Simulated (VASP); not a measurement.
# ScPt3 (Pm-3m) in VASP: a series of runs

Runs on ScPt3. Level: PBEsol. Tasks: single point.

Program: VASP 6.6.1. These are calculated values, not measurements. Logs are shortened: lines on timing, memory, paths and dates and some standing lists are left out, and cuts for length are marked.

## 1. The cell of the first run

It takes space group Pm-3m (No. 221, cubic). The conventional cell has a = 3.912 Å, b = 3.912 Å, c = 3.912 Å, α = 90.00°, β = 90.00°, γ = 90.00°. Sc (site symmetry m-3m) has 12 Pt at 2.77 Å within 3.6 Å. Pt (site symmetry 4/mmm) has 4 Sc at 2.77 Å and 8 Pt at 2.77 Å within 3.6 Å.

## 2. Single point, PBEsol (14.96 Å³/atom)

Input file INCAR:

```
ALGO = Normal
EDIFF = 1E-6
ENCUT = 520
GGA = PS
ISIF = 2
ISMEAR = 0
LASPH = T
LCHARG = T
LELF = T
LREAL = F
LVHAR = T
LWAVE = F
NBANDS = 28
NELM = 60
PREC = Accurate
SIGMA = 0.1
```

Input file KPOINTS:

```
k-points
0
Gamma
  10 10 10
```

Input file POSCAR:

```
ScPt3
1.0
    3.9116016756      0.0000000000      0.0000000000
    0.0000000000      3.9116016756      0.0000000000
    0.0000000000      0.0000000000      3.9116016756
Sc Pt
1 3
Direct
    0.0000000000      0.0000000000      0.0000000000
    0.0000000000      0.5000000000      0.5000000000
    0.5000000000      0.0000000000      0.5000000000
    0.5000000000      0.5000000000      0.0000000000
```

Potentials or basis: VASP PAW PBE potentials, release 64 (Sc_sv, Pt).

Run with:

```
$ cat potpaw_PBE.64/Sc_sv/POTCAR potpaw_PBE.64/Pt/POTCAR > POTCAR
$ mpirun -np 1 vasp_std > vasp.out
```

OUTCAR:

```text
EDIFF = 1E-6
   ENCUT = 520
   GGA = PS
   ISIF = 2
   ISMEAR = 0
   LASPH = T
   LREAL = F
   NELM = 60
   PREC = Accurate

 ion  position               nearest neighbor table
   1  0.000  0.000  0.000-   2 2.77   3 2.77   4 2.77   2 2.77   3 2.77   2 2.77   4 2.77   2 2.77
                             3 2.77   4 2.77   3 2.77   4 2.77
   2  0.000  0.500  0.500-   1 2.77   3 2.77   4 2.77   1 2.77   4 2.77   1 2.77   3 2.77   1 2.77
                             3 2.77   4 2.77   4 2.77   3 2.77
   3  0.500  0.000  0.500-   1 2.77   2 2.77   4 2.77   1 2.77   4 2.77   2 2.77   4 2.77   4 2.77
                             1 2.77   2 2.77   1 2.77   2 2.77
   4  0.500  0.500  0.000-   1 2.77   2 2.77   3 2.77   2 2.77   3 2.77   1 2.77   3 2.77   3 2.77
                             1 2.77   2 2.77   2 2.77   1 2.77

  LATTYP: Found a simple cubic cell.
 ALAT       =     3.9116016756

  Lattice vectors:

 A1 = (   3.9116016756,   0.0000000000,   0.0000000000)
 A2 = (   0.0000000000,   3.9116016756,   0.0000000000)
 A3 = (   0.0000000000,   0.0000000000,   3.9116016756)

Analysis of symmetry for initial positions (statically):
=====================================================================
 Subroutine PRICEL returns:
 Original cell was already a primitive cell.

 Routine SETGRP: Setting up the symmetry group for a
 simple cubic supercell.

 Subroutine GETGRP returns: Found 48 space group operations
 (whereof 48 operations were pure point group operations)
 out of a pool of 48 trial point group operations.

The static configuration has the point symmetry O_h .

Analysis of symmetry for dynamics (positions and initial velocities):
=====================================================================
 Subroutine PRICEL returns:
 Original cell was already a primitive cell.

 Routine SETGRP: Setting up the symmetry group for a
 simple cubic supercell.

 Subroutine GETGRP returns: Found 48 space group operations
 (whereof 48 operations were pure point group operations)
 out of a pool of 48 trial point group operations.

The dynamic configuration has the point symmetry O_h .

 Subroutine INISYM returns: Found 48 space group operations
 (whereof 48 operations are pure point group operations),
 and found     1 'primitive' translations

----------------------------------------------------------------------------------------

                                     Primitive cell

  volume of cell :      59.8500

  direct lattice vectors                    reciprocal lattice vectors
     3.911601676  0.000000000  0.000000000     0.255649752  0.000000000  0.000000000
     0.000000000  3.911601676  0.000000000     0.000000000  0.255649752  0.000000000
     0.000000000  0.000000000  3.911601676     0.000000000  0.000000000  0.255649752

  length of vectors
     3.911601676  3.911601676  3.911601676     0.255649752  0.255649752  0.255649752

  position of ions in fractional coordinates (direct lattice)
     0.000000000  0.000000000  0.000000000
     0.000000000  0.500000000  0.500000000
     0.500000000  0.000000000  0.500000000
     0.500000000  0.500000000  0.000000000

  ion indices of the primitive-cell ions
   primitive index   ion index
                 1           1
                 2           2
                 3           3
                 4           4

----------------------------------------------------------------------------------------

 KPOINTS: k-points

Automatic generation of k-mesh.
 Grid dimensions read from file:
 generate k-points for:   10   10   10

 Generating k-lattice:

  Cartesian coordinates                     Fractional coordinates (reciprocal lattice)
     0.025564975  0.000000000  0.000000000     0.100000000  0.000000000  0.000000000
     0.000000000  0.025564975  0.000000000     0.000000000  0.100000000  0.000000000
     0.000000000  0.000000000  0.025564975     0.000000000  0.000000000  0.100000000

  Length of vectors
     0.025564975  0.025564975  0.025564975

  Shift w.r.t. Gamma in fractional coordinates (k-lattice)
     0.000000000  0.000000000  0.000000000

 Subroutine IBZKPT returns following result:
 ===========================================

 Found     56 irreducible k-points:

 Following reciprocal coordinates:
            Coordinates               Weight
  0.000000  0.000000  0.000000      1.000000
  0.100000  0.000000  0.000000      6.000000
  0.200000  0.000000  0.000000      6.000000
  0.300000  0.000000  0.000000      6.000000
  0.400000  0.000000  0.000000      6.000000
  0.500000  0.000000  0.000000      3.000000
[... 16 lines left out ...]
  0.200000  0.100000  0.100000     24.000000
  0.300000  0.100000  0.100000     24.000000
 [... further k-points ...]
   k-points           NKPTS =     56   k-points in BZ     NKDIM =     56   number of bands    NBANDS=     28
   number of dos      NEDOS =    301   number of ions     NIONS =      4
   total plane-waves  NPLWV =  27000
   dimension x,y,z NGX =    30 NGY =   30 NGZ =   30
   dimension x,y,z NGXF=    60 NGYF=   60 NGZF=   60
   ions per type =               1   3
   NGX,Y,Z   is equivalent  to a cutoff of  12.75, 12.75, 12.75 a.u.
   NGXF,Y,Z  is equivalent  to a cutoff of  25.50, 25.50, 25.50 a.u.
 SYSTEM =  unknown system
   PREC   = accura    normal or accurate (medium, high low for compatibility)
   ISTART =      0    job   : 0-new  1-cont  2-samecut
   ICHARG =      2    charge: 1-file 2-atom 10-const
   ISPIN  =      1    spin polarized calculation?
   LNONCOLLINEAR =      F non collinear calculations
   LSORBIT =      F    spin-orbit coupling
   LASPH  =      T    aspherical Exc in radial PAW
   ENCUT  =  520.0 eV  38.22 Ry    6.18 a.u.   7.27  7.27  7.27*2*pi/ulx,y,z
   NELM   =     60;   NELMIN=  2; NELMDL= -5     # of ELM steps
   EDIFF  = 0.1E-05   stopping-criterion for ELM
   LREAL  =      F    real-space projection
[... 7 lines left out ...]
   TEBEG  =    0.0;   TEEND  =   0.0 temperature during run
   PSTRESS=    0.0 pullay stress
   NELECT =      41.0000    total number of electrons
   NUPDOWN=      -1.0000    fix difference up-down
   EMIN   =  10.00;   EMAX   =-10.00  energy-range for DOS
   EFERMI =   0.00;   METHOD = LEGACY
   ISMEAR =     0;   SIGMA  =   0.10  broadening in eV -4-tet -1-fermi 0-gaus
   EFERMI_NEDOS =   21; number of points for ismear=-14 and -15
   IALGO  =     38    algorithm
   IMIX   =      4    mixing-type and parameters
     AMIX     =   0.40;   BMIX     =  1.00
     AMIX_MAG =   1.60;   BMIX_MAG =  1.00
  volume/ion in A,a.u.               =      14.96       100.97
  Fermi-wavevector in a.u.,A,eV,Ry     =   1.443161  2.727179 28.337045  2.082714
  Thomas-Fermi vector in A             =   2.561600
   LORBIT       =      0    0 simple, 1 ext, 2 COOP (PROOUT), +10 PAW based schemes
   GGA     = PS    functional components
   LHFCALC =     F    Hartree Fock is set to
   AEXX    =    0.0000 exact exchange contribution
   IVDW    =     0    specifies the selected vdW correction
   LEPSILON=     F    determine dielectric tensor
   LRPA    =     F    only Hartree local field effects (RPA)
 non-spin polarized calculation
 Gauss-broadening in eV      SIGMA  =   0.10
  energy-cutoff  :      520.00
  volume of cell :       59.85
 maximum number of plane-waves:      1640
 NGX is ok and might be reduce to    30
   NGX = 15   NGY = 15   NGZ = 15

 number of electron      41.0000000 magnetization

 Free energy of the ion-electron system (eV)
  ---------------------------------------------------
  ext. energy  EPLUGINS =         0.00000000
  ---------------------------------------------------
  free energy    TOTEN  =       -31.70820847 eV

  energy without entropy =      -31.69698791  energy(sigma->0) =      -31.70259819

 E-fermi :  10.1246     XC(G=0): -13.3214

 val. band max:       10.0995550854   @ k =   0.2000   0.2000   0.0000
 cond. band min:      10.1248745623   @ k =   0.4000   0.4000   0.4000
 fundamental gap:      0.0253194769
 Fermi energy:        10.1246298071

 k-point     1 :       0.0000    0.0000    0.0000
  band No.  band energies     occupation
      1     -38.4670      2.00000
      2     -17.2442      2.00000
      3     -17.2442      2.00000
      4     -17.2442      2.00000
      5       0.6639      2.00000
      6       3.4587      2.00000
[... 20 lines left out ...]
     27      14.8038      0.00000
     28      14.8038      0.00000

 k-point     2 :       0.1000    0.0000    0.0000
  band No.  band energies     occupation
      1     -38.4665      2.00000
      2     -17.2513      2.00000
      3     -17.2454      2.00000
      4     -17.2454      2.00000
      5       0.7987      2.00000
      6       3.5436      2.00000
[... 20 lines left out ...]
     27      14.9961      0.00000
     28      14.9961      0.00000

 k-point     3 :       0.2000    0.0000    0.0000
  band No.  band energies     occupation
      1     -38.4653      2.00000
      2     -17.2697      2.00000
      3     -17.2482      2.00000
      4     -17.2482      2.00000
      5       1.1907      2.00000
      6       3.7796      2.00000
[... 20 lines left out ...]
     27      15.7586      0.00000
     28      15.7586      0.00000

 k-point     4 :       0.3000    0.0000    0.0000
  band No.  band energies     occupation
      1     -38.4639      2.00000
      2     -17.2923      2.00000
      3     -17.2517      2.00000
      4     -17.2517      2.00000
      5       1.7932      2.00000
      6       4.0743      2.00000
[... 578 lines left out ...]
     27      14.9392      0.00000
     28      15.4261      0.00000

 k-point    23 :       0.2000    0.1000    0.1000
  band No.  band energies     occupation
      1     -38.4646      2.00000
      2     -17.2722      2.00000
      3     -17.2551      2.00000
      4     -17.2523      2.00000
      5       1.4328      2.00000
      6       3.9380      2.00000
[... 20 lines left out ...]
     27      15.6687      0.00000
     28      15.9058      0.00000

 k-point    24 :       0.3000    0.1000    0.1000
  band No.  band energies     occupation
      1     -38.4633      2.00000
      2     -17.2916      2.00000
      3     -17.2589      2.00000
      4     -17.2549      2.00000
      5       2.0084      2.00000
      6       4.2359      2.00000
[... 20 lines left out ...]
     27      16.4511      0.00000
     28      16.7205      0.00000

 [... further k-points ...]

------------------------ aborting loop because EDIFF is reached ----------------------------------------

  FORCE on cell =-STRESS in cart. coord.  units (eV):
  Direction    XX          YY          ZZ          XY          YZ          ZX
  --------------------------------------------------------------------------------------
  -------------------------------------------------------------------------------------
  Total        2.8126025      2.8126025      2.8126025      0.0000000     -0.0000000      0.0000000
  in kB       75.2930824     75.2930824     75.2930824      0.0000000     -0.0000000      0.0000000
  external PRESSURE =      75.2930824 kB  Pullay stress =       0.0000000 kB

 VOLUME and BASIS-vectors are now :
 -----------------------------------------------------------------------------
  energy-cutoff  :      520.00
  volume of cell :       59.85
      direct lattice vectors                 reciprocal lattice vectors
     3.911601676  0.000000000  0.000000000     0.255649752  0.000000000  0.000000000
     0.000000000  3.911601676  0.000000000     0.000000000  0.255649752  0.000000000
     0.000000000  0.000000000  3.911601676     0.000000000  0.000000000  0.255649752

 POSITION                                       TOTAL-FORCE (eV/Angst)
 -----------------------------------------------------------------------------------
      0.00000      0.00000      0.00000         0.000000      0.000000      0.000000
      0.00000      1.95580      1.95580         0.000000      0.000000      0.000000
      1.95580      0.00000      1.95580         0.000000      0.000000      0.000000
      1.95580      1.95580      0.00000         0.000000      0.000000      0.000000
 -----------------------------------------------------------------------------------
    total drift:                                0.000000      0.000000     -0.000000

  FREE ENERGIE OF THE ION-ELECTRON SYSTEM (eV)
  ---------------------------------------------------
  free  energy   TOTEN  =       -31.7082084736 eV

  energy  without entropy=      -31.6969879058  energy(sigma->0) =      -31.70259819
```

Run time: 1.7 min. Hardware: 1 thread of Intel Xeon 8259CL, shared host; peak memory 0.23 GiB.

Results:

```
Free energy            : -31.7082 eV
Pressure               : 7.5 GPa
Band gap on the k mesh : zero (an odd number of electrons rules out a gap without spin polarisation)
```

Caveat: the cell stands under pressure; the PAW data sets were made with another functional, which shifts forces and pressure a little; spin-orbit coupling is left out, which moves the levels of the heavy elements.

## 3. Single point, PBEsol

This run uses another cell than the first one, of 15.43 Å³/atom.

Input file INCAR:

```
ALGO     = Normal         # electronic algorithm
EDIFF    = 1E-6           # SCF threshold, eV
ENCUT    = 520            # plane-wave cutoff, eV
GGA      = PS             # functional
ISIF     = 2              # what is computed and relaxed
ISMEAR   = 0              # smearing method
LASPH    = T              # aspherical terms in the spheres
LCHARG   = F              # write CHGCAR
LREAL    = F              # projectors in reciprocal space
LWAVE    = F              # write WAVECAR
NBANDS   = 28             # bands
NELM     = 100            # most SCF steps
PREC     = Accurate       # precision mode
SIGMA    = 0.1            # smearing width, eV
```

KPOINTS is that of step 2.

Input file POSCAR:

```
ScPt3
1.0
    3.9515187354      0.0000000000      0.0000000000
    0.0000000000      3.9515187354      0.0000000000
    0.0000000000      0.0000000000      3.9515187354
Sc Pt
1 3
Direct
    0.0000000000      0.0000000000      0.0000000000
    0.0000000000      0.5000000000      0.5000000000
    0.5000000000      0.0000000000      0.5000000000
    0.5000000000      0.5000000000      0.0000000000
```

Potentials or basis: VASP PAW PBE potentials, release 64 (Sc_sv, Pt).

Run with:

```
$ cat potpaw_PBE.64/Sc_sv/POTCAR potpaw_PBE.64/Pt/POTCAR > POTCAR
$ mpirun -np 1 vasp_std > vasp.out
```

Wall time 1.8 min (1 thread of Intel Xeon 8259CL, shared host); peak memory 0.23 GiB.

The run converged. Its results:

```
Free energy            : -31.7519 eV
Pressure               : 0.0 GPa
Band gap on the k mesh : zero (an odd number of electrons rules out a gap without spin polarisation)
```

Levels at points of the mesh, in eV from the Fermi level:
```tsv
k point	band 18	band 19	band 20	band 21	band 22	band 23	band 24	band 25
(0.00, 0.00, 0.00)	0.52	0.52	0.52	2.44	2.44	2.44	3.43	3.43
(0.50, 0.00, 0.00)	-1.97	-1.94	-0.78	0.52	1.77	1.77	2.78	2.90
(0.50, 0.50, 0.00)	-2.40	-1.64	-1.62	-1.13	1.99	1.99	2.39	2.39
(0.50, 0.50, 0.50)	0.07	0.07	0.07	0.39	0.39	0.39	2.70	2.70
```

Caveat: the PAW data sets were made with another functional, which shifts forces and pressure a little; spin-orbit coupling is left out, which moves the levels of the heavy elements.

(Continued in part 2 of 2.)

The gap in the log of VASP goes by the Fermi energy; the results here count the filled bands.